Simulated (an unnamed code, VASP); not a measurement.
**BaS: VASP beside the unnamed code**

Aim: how closely do two programs agree when they are given the same cell, functional and k mesh? The cell is taken from a series of runs on this material, whose earlier steps may have relaxed or scaled it; both programs get it as it stands.

Method: plane waves, with VASP 6.6.1 beside it; single point at PBEsol, spin-orbit coupling, in the unnamed code.

## (1) Set-up

The structure is cubic, space group Fm-3m (No. 225). Conventional cell: a = 6.361 Å, b = 6.361 Å, c = 6.361 Å, α = 90.00°, β = 90.00°, γ = 90.00°. Ba has 6 S at 3.18 Å nearest. S has 6 Ba at 3.18 Å nearest. Farther neighbours and most contacts between anions are not listed.

## (2) the unnamed code: single point, PBEsol, spin-orbit coupling

The unnamed code runs on its fully relativistic PAW (standard-fr) files.

A single point gives forces, pressure and levels at one fixed geometry, so differences don't come from the geometry; what else differs is listed under the comparison.

Contents of input.yaml:

```yaml
crystal:
  lattice:
    - [0.0, 3.18067587, 3.18067587]
    - [3.18067587, 0.0, 3.18067587]
    - [3.18067587, 3.18067587, 0.0]
  atoms:
    - { symbol: Ba, position: [0.0, 0.0, 0.0] }
    - { symbol: S, position: [0.5, 0.5, 0.5] }
hamiltonian:
  xc: pbesol
  pseudopotentials: { kind: paw_fr }
magnetization:
  noncollinear: true
  spin_orbit: true
kpoints:
  mp_grid: { grid: [6, 6, 6] }
scf:
  occupations: { method: gaussian, width: 0.03 }
  n_extra_bands: 8
output:
  forces: true
  stress: true
  eigenvalues: true
  write_density: true
  write_potential: true
  elf: true
  volumetric_format: npy
```

On the command line:

```bash
> dft run input.yaml --threads 4 --pin off --max-ram 9216MiB --backend cpu --events-out ev --progress --plain --runs-dir out
```

Numbers of over 12 decimals in the logs are rounded to 6 here.

The program printed:

```text
scf.n_extra_bands = 8 over 16 filled bands (N_el = 16.0): the run solves 24 bands
Engine: dft, x86_64-unknown-linux-gnu
Pseudopotentials: kind: paw_fr
Pseudopotential: Ba, paw_fr, valence charge 10, recommended cutoff 420 eV (normal), Ba.paw#standard-fr
Pseudopotential: S, paw_fr, valence charge 6, recommended cutoff 420 eV (normal), S.paw#standard-fr
Functional definition: PBEsol
  exchange = pbesol_x
  correlation = pbesol_c
non-collinear run that drives no moment, with spin-orbit: no starting moment large enough to seed its density (crystal.atoms[].spin), no starting occupations that ask for one, no magnetisation constraint and no magnetic field, so the semilocal B_xc is pinned to zero
Crystal: 2 atoms, lattice volume = 64.356 Å³
Basis set: ecut = 420 eV, 1243 PW (Γ), exchange–correlation on 64×64×64 points (8 copies of the dense FFT grid, shifted against one another)
Bands: 24, of which v1, the nominal top of the filled ones, is band 16 counted from 1 (15 counted from 0)
Symmetry: 48 space group operations + 48 with time reversal
Magnetic group: BNS 225.117 (UNI 1619), of the structure as read, at distance tolerance 4.0e-5 Å
k-points: 16 of 216
Projection manifold: j_resolved (fully-relativistic pseudo-atomic orbitals)
Non-local potential: Ba, projectors of the file, l = 0: 3, l = 1: 4, l = 2: 4, l = 3: 4
Non-local potential: S, projectors of the file, l = 0: 2, l = 1: 4, l = 2: 4
PAW form: soft (Blöchl's): semilocal exchange-correlation on the pseudo side does not see the compensation charge
PAW frozen core: Ba, regenerated for the run's functional, and the local potential with it (the file was generated under x = pbe(κ = 0.804, μ = 0.219515), c = pbe(β = 0.066725))
PAW frozen core: S, regenerated for the run's functional, and the local potential with it (the file was generated under x = pbe(κ = 0.804, μ = 0.219515), c = pbe(β = 0.066725))
PAW one-centre angular grid: Ba, 194 points (default); XC on 64 Gauss nodes
PAW one-centre angular grid: S, 110 points (default); XC on 64 Gauss nodes
Initial density: superposition of atomic densities (chi_scale 0.1, normalization cell, long waves kept (reshape's long-wave potential 0.00 eV rms))
Initial wavefunctions: pseudopotential atomic-orbital guess
Functional: x = pbesol(κ = 0.804, μ = 0.123457), c = pbesol(β = 0.046)
SCF iter   1: F=—  HF=-6756.624106 eV  |F-HF|=—  |Δ(HF+E_count)|=         —  Δρ=2.30e-2  dr2=5.64e-1  dr2_m=0.00e0 (ungated)  ethr=3.10e-3  |M|=0.00e0 ∫|m|=0.00e0 μB  |m|>n=0.0e0 m-floor=0.0e0 τ_xc=0.0e0  β_m=0.30  ⟨swp⟩=10.8  Hψ=1295  notcnv=0
preconditioner: auto → none  [insulator: Δε(μ)=1.623 eV  Ē_g=11.886 eV  σ=0.030 eV  W_gap=1.00  n_scr=14 (ndim 8)  ℏωp=17.3 eV  f_vac=0.000  D(μ)=0.00/eV (n_scr^D=0)  ε∞_Penn≈3.1]
SCF iter   2: F=—  HF=-6756.484520 eV  |F-HF|=—  |Δ(HF+E_count)|=   1.40e-1  Δρ=1.24e-2  dr2=1.52e-1  dr2_m=0.00e0 (ungated)  ethr=3.10e-3  |M|=0.00e0 ∫|m|=0.00e0 μB  |m|>n=0.0e0 m-floor=0.0e0 τ_xc=0.0e0  β_m=0.42  ⟨swp⟩=3.9  Hψ=422  notcnv=0  defer=48
SCF iter   3: F=—  HF=-6756.465015 eV  |F-HF|=—  |Δ(HF+E_count)|=   1.95e-2  Δρ=5.13e-3  dr2=1.93e-2  dr2_m=0.00e0 (ungated)  ethr=9.49e-4  |M|=0.00e0 ∫|m|=0.00e0 μB  |m|>n=0.0e0 m-floor=0.0e0 τ_xc=0.0e0  β_m=0.50  ⟨swp⟩=3.5  Hψ=321  notcnv=0  defer=48
SCF iter   4: F=—  HF=-6756.469529 eV  |F-HF|=—  |Δ(HF+E_count)|=   4.51e-3  Δρ=1.16e-3  dr2=9.26e-4  dr2_m=0.00e0 (ungated)  ethr=1.21e-4  |M|=0.00e0 ∫|m|=0.00e0 μB  |m|>n=0.0e0 m-floor=0.0e0 τ_xc=0.0e0  β_m=0.61  ⟨swp⟩=2.8  Hψ=308  notcnv=0  defer=48
SCF iter   5: F=—  HF=-6756.469984 eV  |F-HF|=—  |Δ(HF+E_count)|=   4.55e-4  Δρ=1.09e-4  dr2=3.62e-6  dr2_m=0.00e0 (ungated)  ethr=5.79e-6  |M|=0.00e0 ∫|m|=0.00e0 μB  |m|>n=0.0e0 m-floor=0.0e0 τ_xc=0.0e0  β_m=0.80  ⟨swp⟩=3.0  Hψ=329  notcnv=0  defer=48
SCF iter   6: F=—  HF=-6756.469989 eV  |F-HF|=—  |Δ(HF+E_count)|=   5.13e-6  Δρ=1.07e-5  dr2=7.11e-8  dr2_m=0.00e0 (ungated)  ethr=6.25e-10  |M|=0.00e0 ∫|m|=0.00e0 μB  |m|>n=0.0e0 m-floor=0.0e0 τ_xc=0.0e0  β_m=0.88  ⟨swp⟩=13.8  Hψ=1783  notcnv=0
SCF iter   7: F=-6756.469989 eV  HF=-6756.469989 eV  |F-HF|=4.94e-10  |Δ(HF+E_count)|=   9.28e-8  Δρ=1.25e-6  dr2=1.85e-9  dr2_m=0.00e0 (ungated)  ethr=4.45e-10  |M|=0.00e0 ∫|m|=0.00e0 μB  |m|>n=0.0e0 m-floor=0.0e0 τ_xc=0.0e0  ⟨swp⟩=6.6  Hψ=1172  notcnv=0
SCF 1 converged in 7 iterations: F = -6756.469989 eV  dr2 = 1.85e-9
  greatest PAW one-centre occupation: 0.955 electrons in one spin orbital (limit 2), on the Ba atom at site 0 (counted from 0), in its partial waves of l = 0
SCF converged after 7 iterations
Magnetization: |M| = 0.0000 μB,  M = (+0.0000, +0.0000, +0.0000) μB
Absolute magnetization: 0.0000 μB (∫|m|)
  site 0: m = (+0.0000, +0.0000, +0.0000) μB, |m| = 0.0000 μB  (R = 1.31 Å)
  site 1: m = (+0.0000, +0.0000, +0.0000) μB, |m| = 0.0000 μB  (R = 1.31 Å)
Free energy (F): -6756.469989 eV
Harris-Foulkes:  -6756.469989 eV  (|F-HF|=4.94e-10)
Internal energy: -6756.469989 eV  (E = F + TS)
E sigma→0 (E₀):  -6756.469989 eV
Fermi energy:    6.846055 eV
--- Per-component energies (eV) ---
  E_band       = -50.738434
  E_kinetic    = 276.212972
  E_local      = -398.230549  (includes V_loc(G=0)·N_el)
  E_nonlocal   = 86.654983
  E_hartree    = 125.526474
  E_xc         = -264.009579
  E_vxc        = -224.245705  (∫ρ·V_xc dr)
  E_paw        = -5729.106124  (= ΣΔE_a)
  E_vpaw       = -42.182767  (= ΣTr[D̂ρ^β])
  E_aug_tail   = -0.000001  (compensation charges beyond the density's cutoff)
  E_ewald      = -853.732456
  E_core_change = 0.214290  (= ΣΔE_core)
  E_smearing   = -0.000000  (= −TS)
  E_closure    = 0.000000  (closes the sum)
  Σ components = -6756.469989   (vs F -6756.469989, Δ=0.00e0)
--- Forces (eV/Å), atoms counted from 1 ---
  atom   1  Ba    -0.00000000     0.00000000    -0.00000000
  atom   2  S      0.00000000    -0.00000000     0.00000000
  max |Σ_I F_I| component: 6.66e-30 eV/Å
--- Stress (GPa, compression-positive) ---
       -0.637714      -0.000000      -0.000000
        0.000000      -0.637714       0.000000
        0.000000       0.000000      -0.637714
  P = ⅓ Tr σ = -0.6377 GPa (-6.377 kbar)
--- Band table (eV; the first three rows and the last of 16) ---
  k-point 0: bands = [... 12 lower, 5.8388, 5.8388, 5.8388, 5.8388, 9.3536, 9.3536, 9.6554, 9.6554, ... 4 higher]
  k-point 1: bands = [... 12 lower, 5.4327, 5.4327, 5.4975, 5.4975, 9.6557, 9.6557, 10.0569, 10.0569, ... 4 higher]
  k-point 2: bands = [... 12 lower, 4.9290, 4.9290, 4.9716, 4.9716, 10.1514, 10.1514, 11.1323, 11.1323, ... 4 higher]
  k-point 15: bands = [... 12 lower, 5.2999, 5.2999, 5.4919, 5.4919, 8.9327, 8.9327, 11.2373, 11.2373, ... 4 higher]
```

The job ended after 1.9 s (4 threads of Intel Xeon 6975P-C (Granite Rapids), shared host; peak memory 0.61 GiB).

The column dr2 measures how far the density is from self-consistency, as an energy; F and HF (Harris–Foulkes) agree once it is small.

The run ends at a pressure of -0.64 GPa.

## (3) VASP: single point, PBEsol, spin-orbit coupling

The same cell, functional, mesh and smearing now go to VASP, with its own data sets and cutoff.

Lines of VASP's logs that name or quote its potential files are left out.

Contents of INCAR:

```
SYSTEM = BaS
PREC = Accurate
ENCUT = 520
EDIFF = 1E-06
NELM = 100
ISMEAR = 0
SIGMA = 0.03
LREAL = .FALSE.
ALGO = Normal
GGA = PS
LNONCOLLINEAR = .TRUE.
MAGMOM = 0 0 0 0 0 0
NBANDS = 28
GGA_COMPAT = .FALSE.
LASPH = .TRUE.
LSORBIT = .TRUE.
LORBIT = 11
LWAVE = .FALSE.
LCHARG = .FALSE.
KPAR = 2
ISIF = 2
```

Contents of POSCAR:

```
BaS
1.0
    0.0000000000      3.1806758700      3.1806758700
    3.1806758700      0.0000000000      3.1806758700
    3.1806758700      3.1806758700      0.0000000000
Ba S
1 1
Direct
    0.0000000000      0.0000000000      0.0000000000
    0.5000000000      0.5000000000      0.5000000000
```

Contents of KPOINTS:

```
Automatic mesh
0
Gamma
6 6 6
0 0 0
```

Potentials, in the order of the species: Ba_sv_GW and S_GW (PBE family, release 64).

On the command line:

```bash
> mpirun -np 2 vasp_ncl
```

The program printed:

```text
[banner, memory and clock lines left out]
running    2 mpi-ranks, on    1 nodes
 distrk:  each k-point on    1 cores,    2 groups
 distr:  one band on    1 cores,    1 groups

 POSCAR found type information on POSCAR BaS
 POSCAR found :  2 types and       2 ions
|                                                                             |
|               ----> ADVICE to this user running VASP <----                  |
|                                                                             |
|     You enforced a specific xc type in the INCAR file but a different       |
|     [... a line on the potential file left out ...]
|     I HOPE YOU KNOW WHAT YOU ARE DOING!                                     |
|                                                                             |

 LDA part: xc-table for (Slater+PW92), standard interpolation
 POSCAR, INCAR and KPOINTS ok, starting setup
 FFT: planning ... GRIDC
 FFT: planning ... GRID_SOFT
 FFT: planning ... GRID
 WAVECAR not read
 entering main loop
       N       E                     dE             d eps       ncg     rms          rms(c)
DAV:   1     0.162472822232E+03    0.16247E+03   -0.56852E+03   896   0.102E+03
DAV:   2     0.115151191954E+02   -0.15096E+03   -0.14384E+03  1200   0.357E+02
DAV:   3    -0.119295359555E+02   -0.23445E+02   -0.21368E+02  1584   0.140E+02
DAV:   4    -0.131751476854E+02   -0.12456E+01   -0.12380E+01  1552   0.455E+01
DAV:   5    -0.132197679875E+02   -0.44620E-01   -0.44581E-01  1688   0.997E+00    0.766E+00
DAV:   6    -0.123977345624E+02    0.82203E+00   -0.12845E+00  1256   0.795E+00    0.424E+00
DAV:   7    -0.123907516825E+02    0.69829E-02   -0.69972E-01  1464   0.589E+00    0.315E+00
DAV:   8    -0.123879256921E+02    0.28260E-02   -0.42041E-02  1336   0.176E+00    0.188E+00
DAV:   9    -0.123902103383E+02   -0.22846E-02   -0.34347E-02  1368   0.142E+00    0.109E+00
DAV:  10    -0.123880051506E+02    0.22052E-02   -0.40488E-03  1328   0.570E-01    0.288E-01
DAV:  11    -0.123875645458E+02    0.44060E-03   -0.27562E-03  1356   0.325E-01    0.435E-02
DAV:  12    -0.123876837650E+02   -0.11922E-03   -0.27263E-04  1176   0.149E-01    0.254E-02
DAV:  13    -0.123876750350E+02    0.87300E-05   -0.25226E-05  1456   0.462E-02    0.108E-02
DAV:  14    -0.123876774921E+02   -0.24571E-05   -0.18127E-05  1420   0.270E-02    0.110E-02
DAV:  15    -0.123876757967E+02    0.16954E-05   -0.40537E-06  1216   0.155E-02    0.145E-03
DAV:  16    -0.123876758038E+02   -0.70685E-08   -0.95332E-07   776   0.976E-03
   1 F= -.12387676E+02 E0= -.12387676E+02  d E =-.455755E-14  mag=     0.0000     0.0000    -0.0000
```

Parts of OUTCAR (step 3):

```text
ion  position               nearest neighbor table
   1  0.000  0.000  0.000-
   2  0.500  0.500  0.500-

  LATTYP: Found a face centered cubic cell.
 ALAT       =     6.3613517400

 Subroutine GETGRP returns: Found 48 space group operations
 (whereof 48 operations were pure point group operations)

The static configuration has the point symmetry O_h .

 Found     16 irreducible k-points:

   k-points           NKPTS =     16   k-points in BZ     NKDIM =     16   number of bands    NBANDS=     28

   dimension x,y,z NGX =    36 NGY =   36 NGZ =   36
   dimension x,y,z NGXF=    72 NGYF=   72 NGZF=   72

   ENCUT  =  520.0 eV  38.22 Ry    6.18 a.u.   8.36  8.36  8.36*2*pi/ulx,y,z

   NELECT =      16.0000    total number of electrons

 k-points in reciprocal lattice and weights: Automatic mesh
   0.00000000  0.00000000  0.00000000       0.005
   0.16666667  0.00000000  0.00000000       0.037
   0.33333333  0.00000000  0.00000000       0.037
   0.50000000  0.00000000  0.00000000       0.019
   0.16666667  0.16666667  0.00000000       0.028
   0.33333333  0.16666667  0.00000000       0.111
   0.50000000  0.16666667  0.00000000       0.111
  -0.33333333  0.16666667  0.00000000       0.111
  -0.16666667  0.16666667  0.00000000       0.056
[...]
-0.33333333  0.33333333  0.16666667       0.111
  -0.33333333  0.50000000  0.16666667       0.056

 average (electrostatic) potential at core
       1 -81.4128       2 -89.3580

 E-fermi :   3.1824

 k-point     1 :       0.0000    0.0000    0.0000
  band No.  band energies     occupation
    ...
     12       2.8953      1.00000
     13       3.0346      1.00000
     14       3.0346      1.00000
     15       3.0346      1.00000
     16       3.0346      1.00000
     17       6.5488      0.00000
     18       6.5488      0.00000
     19       6.8466      0.00000
     20       6.8466      0.00000
     21       6.8466      0.00000
    ...

 k-point     2 :       0.1667    0.0000    0.0000
  band No.  band energies     occupation
    ...
     12       2.3260      1.00000
     13       2.6296      1.00000
     14       2.6296      1.00000
     15       2.6929      1.00000
     16       2.6929      1.00000
     17       6.8487      0.00000
     18       6.8487      0.00000
     19       7.2482      0.00000
     20       7.2482      0.00000
     21       7.2837      0.00000
    ...

 k-point     3 :       0.3333    0.0000    0.0000
  band No.  band energies     occupation
    ...
     12       1.4177      1.00000
     13       2.1247      1.00000
     14       2.1247      1.00000
     15       2.1665      1.00000
     16       2.1665      1.00000
     17       7.3468      0.00000
     18       7.3468      0.00000
     19       8.3238      0.00000
     20       8.3238      0.00000
     21       8.3545      0.00000
    ...

  Total       -0.2619847     -0.2619847     -0.2619847      0.0000000     -0.0000000      0.0000000
  in kB       -6.5222636     -6.5222636     -6.5222636      0.0000000     -0.0000000      0.0000000
  external PRESSURE =      -6.5222636 kB  Pullay stress =       0.0000000 kB

  energy-cutoff  :      520.00
  volume of cell :       64.36
      direct lattice vectors                 reciprocal lattice vectors
     0.000000000  3.180675870  3.180675870    -0.157199294  0.157199294  0.157199294
     3.180675870  0.000000000  3.180675870     0.157199294 -0.157199294  0.157199294
     3.180675870  3.180675870  0.000000000     0.157199294  0.157199294 -0.157199294

 POSITION                                       TOTAL-FORCE (eV/Angst)
 -----------------------------------------------------------------------------------
      0.00000      0.00000      0.00000         0.000000      0.000000      0.000000
      3.18068      3.18068      3.18068        -0.000000     -0.000000     -0.000000
 -----------------------------------------------------------------------------------
    total drift:                                0.000000      0.000000      0.000000

  FREE ENERGIE OF THE ION-ELECTRON SYSTEM (eV)
  ---------------------------------------------------
  free  energy   TOTEN  =       -12.3876758038 eV

  energy  without entropy=      -12.3876758038  energy(sigma->0) =      -12.38767580

 Spin-Orbit-Coupling matrix elements
 Ion:    1  E_soc:     -0.4547489
 Ion:    2  E_soc:     -0.0027035

 total charge
# of ion       s       p       d       f       tot
--------------------------------------------------
    1        1.826   4.532   0.115   0.014   6.486
    2        1.306   2.376   0.004   0.000   3.686
--------------------------------------------------
tot          3.131   6.908   0.119   0.014  10.172

 magnetization (x)
# of ion       s       p       d       f       tot
--------------------------------------------------
    1       -0.000   0.000   0.000   0.000  -0.000
    2       -0.000   0.000  -0.000   0.000   0.000
--------------------------------------------------
tot         -0.000   0.000  -0.000   0.000   0.000

 magnetization (y)
# of ion       s       p       d       f       tot
--------------------------------------------------
    1       -0.000  -0.000   0.000   0.000  -0.000
    2        0.000  -0.000  -0.000   0.000  -0.000
--------------------------------------------------
tot          0.000  -0.000  -0.000   0.000  -0.000

 magnetization (z)
# of ion       s       p       d       f       tot
--------------------------------------------------
    1        0.000   0.000   0.000   0.000   0.000
    2        0.000  -0.000   0.000   0.000  -0.000
--------------------------------------------------
tot          0.000   0.000   0.000   0.000   0.000

[... 3 further parts left out ...]
```

The gap is read on the k-mesh alone, so it is an upper bound where the band edges lie off the mesh.

## (4) Comparison

Known differences besides the PAW data sets themselves: spin-orbit coupling enters by fully relativistic files in the unnamed code and inside the spheres in VASP; the cutoff is 420 eV in the unnamed code and 520 eV in VASP; the unnamed code makes its cores anew for this functional, VASP keeps those of its PBE data sets. Total energies have different zeros and are not compared.

Both answers:

```
              quantity  unnamed  VASP  difference
        pressure (GPa)   -0.64  -0.65       +0.01
gap on the k mesh (eV)   2.015  2.011      +0.004
```

## (5) Further runs

How far does this hang on the set-up? Further runs change one program's set-up at a time, as the table lists.

```
                                                         run  difference in gap on the k mesh (eV)
                                                    as above                                0.0035
VASP with the data sets Ba_sv and S_h and a cutoff of 650 eV                                  0.11
```

## (6) What came out

```yaml
difference_in_gap_on_the_k_mesh_single_point_pbesol_spin_orbit_coupling: 0.0035 eV
```

In words: The difference in gap on the k mesh is 0.0035 eV (single point, PBEsol, spin-orbit coupling), within the 0.08 eV picked in this series as the mark of a large difference. For single point, PBEsol, spin-orbit coupling: no further run halves the difference in gap on the k mesh (one raises it to 0.11 eV). Differences of this kind measure data sets and numerical settings, not the functional's error against experiment.

[Lines on the potential files, build, host, timing and source positions are cut from VASP's logs without a mark.]

[Logs are printed without paths, hosts, clocks, repeated set-up lines and the standing remarks that a program may print on its own settings, such as how far it seeks lower states.]

[Hosts, paths, dates, database ids (printed as entryN), source tags and the programs' standing remarks are cut or masked in the printed files.]
